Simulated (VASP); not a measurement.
# NbCrF6 (I4/mmm) in VASP: single point with LDA

Aim: the single point of NbCrF6 with LDA.

All numbers are computed with VASP 6.6.1; they aren't measurements. Logs are shortened: lines on timing, memory, paths and dates and some standing lists are left out, and cuts for length are marked.

**1. The crystal as given**

The structure is tetragonal, space group I4/mmm (No. 139). The conventional cell has a = 5.540 Å, b = 5.540 Å, c = 8.453 Å, α = 90.00°, β = 90.00°, γ = 90.00°. Nb (site symmetry 4/mmm) has 6 F at 1.83 to 1.91 Å as nearest neighbours. Cr (site symmetry 4/mmm) is surrounded by 4 F at 2.01 Å. F (site symmetry m2m) is surrounded by 1 Nb at 1.91 Å and 1 Cr at 2.01 Å. F (site symmetry 4mm) is surrounded by 1 Nb at 1.83 Å.

**2. Single point, LDA, collinear spin, typed start**

Contents of INCAR:

```
PREC = Accurate ; ENCUT = 520
EDIFF = 1E-6 ; ISMEAR = -1
SIGMA = 0.05 ; LREAL = F
LASPH = T ; NELM = 150
ALGO = Normal ; ISIF = 2
LWAVE = F ; LCHARG = F
ISPIN = 2 ; MAGMOM = 1 3 0 0 0 0 0 0
LORBIT = 11 ; LMAXMIX = 4
NBANDS = 48
```

Contents of KPOINTS:

```
regular mesh
0
Gamma
  5 5 5
```

Contents of POSCAR:

```
NbCrF6
1.0
   -2.7701000000      2.7701000000      4.2265000000
    2.7701000000     -2.7701000000      4.2265000000
    2.7701000000      2.7701000000     -4.2265000000
Nb Cr F
1 1 6
Direct
    0.0000000000      0.0000000000      0.0000000000
    0.5000000000      0.5000000000      0.0000000000
    0.2440000000      0.2440000000      0.4880000000
    0.2440000000      0.7560000000      0.0000000000
    0.7560000000      0.7560000000      0.5120000000
    0.7560000000      0.2440000000      0.0000000000
    0.2160000000      0.2160000000      0.0000000000
    0.7840000000      0.7840000000      0.0000000000
```

Potentials or basis: VASP PAW LDA potentials, release 64 (Nb_sv, Cr_pv, F).

Started as:

```bash
$ cat potpaw_LDA.64/Nb_sv/POTCAR potpaw_LDA.64/Cr_pv/POTCAR potpaw_LDA.64/F/POTCAR > POTCAR
$ mpirun -np 1 vasp_std > vasp.out
```

OUTCAR:

```text
PREC = Accurate
   ENCUT = 520
   EDIFF = 1E-6
   ISMEAR = -1
   LREAL = F
   LASPH = T
   NELM = 150
   ISIF = 2
   ISPIN = 2
   LORBIT = 11

 ion  position               nearest neighbor table
   1  0.000  0.000  0.000-   7 1.83   8 1.83   5 1.91   6 1.91   3 1.91   4 1.91
   2  0.500  0.500  0.000-   5 2.01   4 2.01   6 2.01   3 2.01   8 2.40   7 2.40
   3  0.244  0.244  0.488-   1 1.91   2 2.01
   4  0.244  0.756  0.000-   1 1.91   2 2.01
   5  0.756  0.756  0.512-   1 1.91   2 2.01
   6  0.756  0.244  0.000-   1 1.91   2 2.01
   7  0.216  0.216  0.000-   1 1.83   2 2.40
   8  0.784  0.784  0.000-   1 1.83   2 2.40

  LATTYP: Found a body centered tetragonal cell.
 ALAT       =     5.5402000000
 C/A-ratio  =     1.5257571929

  Lattice vectors:

 A1 = (  -2.7701000000,   2.7701000000,   4.2265000000)
 A2 = (   2.7701000000,  -2.7701000000,   4.2265000000)
 A3 = (   2.7701000000,   2.7701000000,  -4.2265000000)

Analysis of symmetry for initial positions (statically):
=====================================================================
 Subroutine PRICEL returns:
 Original cell was already a primitive cell.

 Routine SETGRP: Setting up the symmetry group for a
 body centered tetragonal supercell.

 Subroutine GETGRP returns: Found 16 space group operations
 (whereof 16 operations were pure point group operations)
 out of a pool of 16 trial point group operations.

The static configuration has the point symmetry D_4h.

Analysis of symmetry for dynamics (positions and initial velocities):
=====================================================================
 Subroutine PRICEL returns:
 Original cell was already a primitive cell.

 Routine SETGRP: Setting up the symmetry group for a
 body centered tetragonal supercell.

 Subroutine GETGRP returns: Found 16 space group operations
 (whereof 16 operations were pure point group operations)
 out of a pool of 16 trial point group operations.

The dynamic configuration has the point symmetry D_4h.

Analysis of structural, dynamic, and magnetic symmetry:
=====================================================================
 Subroutine PRICEL returns:
 Original cell was already a primitive cell.

 Routine SETGRP: Setting up the symmetry group for a
 body centered tetragonal supercell.

 Subroutine GETGRP returns: Found 16 space group operations
 (whereof 16 operations were pure point group operations)
 out of a pool of 16 trial point group operations.

The overall configuration has the point symmetry D_4h.

 Subroutine INISYM returns: Found 16 space group operations
 (whereof 16 operations are pure point group operations),
 and found     1 'primitive' translations

----------------------------------------------------------------------------------------

                                     Primitive cell

  volume of cell :     129.7274

  direct lattice vectors                    reciprocal lattice vectors
    -2.770100000  2.770100000  4.226500000     0.000000000  0.180498899  0.118301195
     2.770100000 -2.770100000  4.226500000     0.180498899  0.000000000  0.118301195
     2.770100000  2.770100000 -4.226500000     0.180498899  0.180498899  0.000000000

  length of vectors
     5.762830057  5.762830057  5.762830057     0.215812477  0.215812477  0.255263991

  position of ions in fractional coordinates (direct lattice)
     0.000000000  0.000000000  0.000000000
     0.500000000  0.500000000  0.000000000
     0.244000000  0.244000000  0.488000000
     0.244000000  0.756000000  0.000000000
     0.756000000  0.756000000  0.512000000
     0.756000000  0.244000000  0.000000000
     0.216000000  0.216000000  0.000000000
     0.784000000  0.784000000  0.000000000

  ion indices of the primitive-cell ions
   primitive index   ion index
                 1           1
                 2           2
                 3           3
                 4           4
                 5           5
                 6           6
                 7           7
                 8           8
[... 48 lines left out ...]
   number of dos      NEDOS =    301   number of ions     NIONS =      8
   total plane-waves  NPLWV = 110592
   dimension x,y,z NGX =    48 NGY =   48 NGZ =   48
   dimension x,y,z NGXF=    96 NGYF=   96 NGZF=   96
   ions per type =               1   1   6
   NGX,Y,Z   is equivalent  to a cutoff of  13.85, 13.85, 13.85 a.u.
   NGXF,Y,Z  is equivalent  to a cutoff of  27.69, 27.69, 27.69 a.u.
 SYSTEM =  unknown system
   PREC   = accura    normal or accurate (medium, high low for compatibility)
   ISTART =      0    job   : 0-new  1-cont  2-samecut
   ICHARG =      2    charge: 1-file 2-atom 10-const
   ISPIN  =      2    spin polarized calculation?
   LNONCOLLINEAR =      F non collinear calculations
   LSORBIT =      F    spin-orbit coupling
   LASPH  =      T    aspherical Exc in radial PAW
   ENCUT  =  520.0 eV  38.22 Ry    6.18 a.u.  10.72 10.72 10.72*2*pi/ulx,y,z
   NELM   =    150;   NELMIN=  2; NELMDL= -5     # of ELM steps
   EDIFF  = 0.1E-05   stopping-criterion for ELM
   LREAL  =      F    real-space projection
   EDIFFG = 0.1E-04   stopping-criterion for IOM
   NSW    =      0    number of steps for IOM
   IBRION =     -1    ionic relax: 0-MD 1-quasi-New 2-CG
   NFREE  =      0    steps in history (QN), initial steepest desc. (CG)
   ISIF   =      2    stress and relaxation
   ISYM   =      2    0-nonsym 1-usesym 2-fastsym
   POTIM  = 0.5000    time-step for ionic-motion
   TEBEG  =    0.0;   TEEND  =   0.0 temperature during run
   PSTRESS=    0.0 pullay stress
   NELECT =      67.0000    total number of electrons
   NUPDOWN=      -1.0000    fix difference up-down
   EMIN   =  10.00;   EMAX   =-10.00  energy-range for DOS
   EFERMI =   0.00;   METHOD = LEGACY
   ISMEAR =    -1;   SIGMA  =   0.05  broadening in eV -4-tet -1-fermi 0-gaus
   EFERMI_NEDOS =   21; number of points for ismear=-14 and -15
   IALGO  =     38    algorithm
   IMIX   =      4    mixing-type and parameters
     AMIX     =   0.40;   BMIX     =  1.00
     AMIX_MAG =   1.60;   BMIX_MAG =  1.00
  volume/ion in A,a.u.               =      16.22       109.43
  Fermi-wavevector in a.u.,A,eV,Ry     =   1.313477  2.482112 23.473072  1.725222
  Thomas-Fermi vector in A             =   2.443797
   LORBIT       =     11    0 simple, 1 ext, 2 COOP (PROOUT), +10 PAW based schemes
   GGA     = CA    functional components
   LHFCALC =     F    Hartree Fock is set to
   AEXX    =    0.0000 exact exchange contribution
   IVDW    =     0    specifies the selected vdW correction
   LEPSILON=     F    determine dielectric tensor
   LRPA    =     F    only Hartree local field effects (RPA)
 spin polarized calculation
  energy-cutoff  :      520.00
  volume of cell :      129.73
 maximum number of plane-waves:      3519
 NGX is ok and might be reduce to    48
   NGX = 21   NGY = 21   NGZ = 21

 number of electron      67.0000011 magnetization       3.5215020

 Free energy of the ion-electron system (eV)
  ---------------------------------------------------
  ext. energy  EPLUGINS =         0.00000000
  ---------------------------------------------------
  free energy    TOTEN  =       -55.92942337 eV

  energy without entropy =      -55.88395545  energy(sigma->0) =      -55.90668941

 E-fermi :   3.2736     XC(G=0):  -8.9346

 val. band max:        3.2481119744   @ k =  -0.4000   0.4000   0.0000
 cond. band min:       3.2893597668   @ k =  -0.4000   0.2000  -0.0000
 fundamental gap:      0.0412477924
 Fermi energy:         3.2735638813

 spin component 1

 k-point     1 :       0.0000    0.0000    0.0000
  band No.  band energies     occupation
      1     -54.4001      1.00000
      2     -41.1308      1.00000
      3     -41.1308      1.00000
      4     -40.7421      1.00000
      5     -31.7457      1.00000
      6     -30.9978      1.00000
[... 853 lines left out ...]
     44       8.9971      0.00000
     45       9.6060      0.00000
 Fermi energy:         3.2735638813

 spin component 2

 k-point     1 :       0.0000    0.0000    0.0000
  band No.  band energies     occupation
      1     -54.6630      1.00000
      2     -37.8205      1.00000
      3     -37.8205      1.00000
      4     -37.0225      1.00000
      5     -31.8592      1.00000
      6     -31.3262      1.00000
[... 853 lines left out ...]
     44       9.5913      0.00000
     45       9.7837      0.00000
 [bands above 45 left out]

------------------------ aborting loop because EDIFF is reached ----------------------------------------

  FORCE on cell =-STRESS in cart. coord.  units (eV):
  Direction    XX          YY          ZZ          XY          YZ          ZX
  --------------------------------------------------------------------------------------
  -------------------------------------------------------------------------------------
  Total        4.0112404      4.0112404      8.6388613      0.0000000      0.0000000      0.0000000
  in kB       49.5401723     49.5401723    106.6928517      0.0000000      0.0000000      0.0000000
  external PRESSURE =      68.5910654 kB  Pullay stress =       0.0000000 kB

 VOLUME and BASIS-vectors are now :
 -----------------------------------------------------------------------------
  energy-cutoff  :      520.00
  volume of cell :      129.73
      direct lattice vectors                 reciprocal lattice vectors
    -2.770100000  2.770100000  4.226500000     0.000000000  0.180498899  0.118301195
     2.770100000 -2.770100000  4.226500000     0.180498899  0.000000000  0.118301195
     2.770100000  2.770100000 -4.226500000     0.180498899  0.180498899  0.000000000

 POSITION                                       TOTAL-FORCE (eV/Angst)
 -----------------------------------------------------------------------------------
      0.00000      0.00000      0.00000         0.000000      0.000000      0.000000
      0.00000      0.00000      4.22650         0.000000      0.000000      0.000000
      1.35181      1.35181      0.00000         1.264073      1.264073      0.000000
      1.41829     -1.41829      4.22650        -1.264073      1.264073      0.000000
      1.41829      1.41829      4.22650        -1.264073     -1.264073      0.000000
     -1.41829      1.41829      4.22650         1.264073     -1.264073      0.000000
      0.00000      0.00000      1.82585         0.000000      0.000000      2.801202
      0.00000      0.00000      6.62715         0.000000      0.000000     -2.801202
 -----------------------------------------------------------------------------------
    total drift:                                0.000000      0.000000     -0.000000

  FREE ENERGIE OF THE ION-ELECTRON SYSTEM (eV)
  ---------------------------------------------------
  free  energy   TOTEN  =       -55.9294233702 eV

  energy  without entropy=      -55.8839554474  energy(sigma->0) =      -55.90668941

 total charge

# of ion       s       p       d       tot
------------------------------------------
    1        2.198   6.165   2.256  10.619
    2        0.192   6.147   4.198  10.537
    3        1.729   4.377   0.000   6.106
    4        1.729   4.377   0.000   6.106
    5        1.729   4.377   0.000   6.106
    6        1.729   4.377   0.000   6.106
    7        1.740   4.363   0.000   6.103
    8        1.740   4.363   0.000   6.103
--------------------------------------------------
tot         12.786  38.547   6.454  57.787

 magnetization (x)

# of ion       s       p       d       tot
------------------------------------------
    1       -0.001  -0.002  -0.395  -0.398
    2        0.065   0.011   3.644   3.720
    3        0.001  -0.009   0.000  -0.009
    4        0.001  -0.009   0.000  -0.009
    5        0.001  -0.009   0.000  -0.009
    6        0.001  -0.009   0.000  -0.009
    7        0.004   0.018   0.000   0.022
    8        0.004   0.018   0.000   0.022
--------------------------------------------------
tot          0.074   0.008   3.249   3.332
```

It took 6.7 min on 1 thread of Intel Xeon Platinum 8488C (Sapphire Rapids), shared host; peak memory 0.38 GiB.

What came out:

```
Free energy                                           : -55.9294 eV
Pressure                                              : 6.9 GPa
Largest force                                         : 2.801 eV/Å
Band gap on the k mesh                                : none (metal or under the smearing width)
Net moment                                            : 3.52 μB per cell
Site moments                                          : Nb -0.40; Cr +3.72; F -0.01, +0.02 μB
Valence electrons inside the program's atomic spheres : Nb 10.62; Cr 10.54; F 6.11, 6.10
```

Forces in eV/Å, atoms in the order of the input:
```
Nb   0.000  0.000  0.000
Cr   0.000  0.000  0.000
F    1.264  1.264  0.000
F   -1.264  1.264  0.000
F   -1.264 -1.264  0.000
F    1.264 -1.264  0.000
F    0.000  0.000  2.801
F    0.000  0.000 -2.801
```

Levels at points of the mesh, in eV from the Fermi level:
Spin up:
```tsv
k point	band 33	band 34	band 35	band 36	band 37	band 38
(0.00, 0.00, 0.00)	-1.60	-1.60	-0.96	-0.29	0.72	0.72
```
Spin down:
| k point | band 28 | band 29 | band 30 | band 31 | band 32 | band 33 | band 34 | band 35 | band 36 | band 37 |
| --- | --- | --- | --- | --- | --- | --- | --- | --- | --- | --- |
| (0.00, 0.00, 0.00) | -7.03 | -6.60 | -6.60 | -6.52 | -0.52 | -0.06 | -0.06 | 1.07 | 1.85 | 2.01 |

Caveat: a cell with one magnetic atom can't hold antiferromagnetic order, which such compounds often take; semilocal functionals often make such compounds metallic where correlation or magnetic order opens a gap, which also shifts bond lengths; forces of over 1 eV/Å show positions far from the minimum, so gaps and moduli don't describe the material at rest.
